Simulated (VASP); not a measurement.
BeS in VASP 6.6.1, single-point calculation

INCAR

```
NSW = 0
PREC = Accurate
ISIF = 2
LREAL = .FALSE.
LWAVE = .FALSE.
BMIX = 0.0001
LASPH = .TRUE.
ENCUT = 520
IBRION = -1
ISMEAR = -1
GGA = PE
IMIX = 1
EDIFF = 1E-7
SIGMA = 0.02
NELM = 53
NBANDS = 11
AMIX = 2
LCHARG = .FALSE.
```

KPOINTS

```
KPOINTS created by Atomic Simulation Environment
0
Gamma
10 10 10
0 0 0
```

POSCAR

```
Be S
 1.0000000000000000
     0.0422352201000000    2.4343066359000001    2.4343066359000001
     2.4343066359000001    0.0422352201000000    2.4343066359000001
     2.4765418559999999    2.4765418559999999    0.0000000000000000
 Be  S
   1   1
Cartesian
 -0.0000000000000000 -0.0000000000000000  0.0082399683130899
  1.2382709279999999  1.2382709279999999  1.2089133496369102
```

The recommended PBE PAW datasets give the neutral cell 8 valence electrons.

Command

```
mpirun -np 1 vasp_std
```

OSZICAR

```
N       E                     dE             d eps       ncg     rms          rms(c)
DAV:   1     0.194356937517E+02    0.19436E+02   -0.37986E+03  3762   0.618E+02
DAV:   2    -0.899358809096E+01   -0.28429E+02   -0.27302E+02  4900   0.115E+02
DAV:   3    -0.101679394688E+02   -0.11744E+01   -0.11722E+01  4830   0.232E+01
DAV:   4    -0.101751800235E+02   -0.72406E-02   -0.72393E-02  4703   0.211E+00
DAV:   5    -0.101752386883E+02   -0.58665E-04   -0.58664E-04  4885   0.184E-01    0.559E+00
DAV:   6    -0.105149123092E+02   -0.33967E+00   -0.36087E+00  4071   0.935E+00    0.414E+00
DAV:   7    -0.133370676782E+02   -0.28222E+01   -0.21417E+01  3945   0.202E+01    0.100E+01
DAV:   8    -0.323575077556E+02   -0.19020E+02   -0.17361E+02  3861   0.568E+01    0.488E+01
DAV:   9    -0.166265620333E+03   -0.13391E+03   -0.10780E+03  5472   0.137E+02    0.185E+02
DAV:  10    -0.901768831794E+03   -0.73550E+03   -0.61489E+03  5100   0.372E+02    0.436E+02
DAV:  11    -0.260997997812E+04   -0.17082E+04   -0.15909E+04  7512   0.592E+02    0.134E+03
DAV:  12    -0.529765227737E+04   -0.26877E+04   -0.25517E+04  7059   0.726E+02    0.225E+03
DAV:  13    -0.100248129834E+05   -0.47272E+04   -0.44571E+04  7524   0.129E+03    0.246E+03
DAV:  14    -0.152455835042E+05   -0.52208E+04   -0.50324E+04  7524   0.105E+03    0.269E+03
DAV:  15    -0.233468348162E+05   -0.81013E+04   -0.77370E+04  7508   0.165E+03    0.326E+03
DAV:  16    -0.319966633896E+05   -0.86498E+04   -0.82918E+04  7524   0.143E+03    0.385E+03
DAV:  17    -0.442655398855E+05   -0.12269E+05   -0.11893E+05  7516   0.210E+03    0.461E+03
DAV:  18    -0.573721759033E+05   -0.13107E+05   -0.12450E+05  7524   0.180E+03    0.541E+03
```

Standard output (part)

```
POSCAR found type information on POSCAR BeS
 POSCAR found :  2 types and       2 ions
 LDA part: xc-table for (Slater+PW92), standard interpolation
 POSCAR, INCAR and KPOINTS ok, starting setup
 WAVECAR not read
 entering main loop
|     EEEEEEE  RRRRRR   RRRRRR   OOOOOOO  RRRRRR      ###     ###     ###     |
|     E        R     R  R     R  O     O  R     R     ###     ###     ###     |
|     E        R     R  R     R  O     O  R     R     ###     ###     ###     |
|     EEEEE    RRRRRR   RRRRRR   O     O  RRRRRR       #       #       #      |
|     E        R    R   R    R   O     O  R    R      ###     ###     ###     |
|     EEEEEEE  R     R  R     R  OOOOOOO  R     R     ###     ###     ###     |
|     ERROR FEXCP: supplied Exchange-correletion table                        |
|      is too small, maximal index : 4112                                     |
|       ---->  I REFUSE TO CONTINUE WITH THIS SICK JOB ... BYE!!! <----       |
```

VASP stopped with an error.

Find the fault in these files.

Mixing far too strong. VASP stopped with an error.

The VASP run behind this (2 atoms in its input) lasted 1.8 min of wall time on one MPI rank of Intel Xeon Platinum 8488C. The host was shared with other jobs.
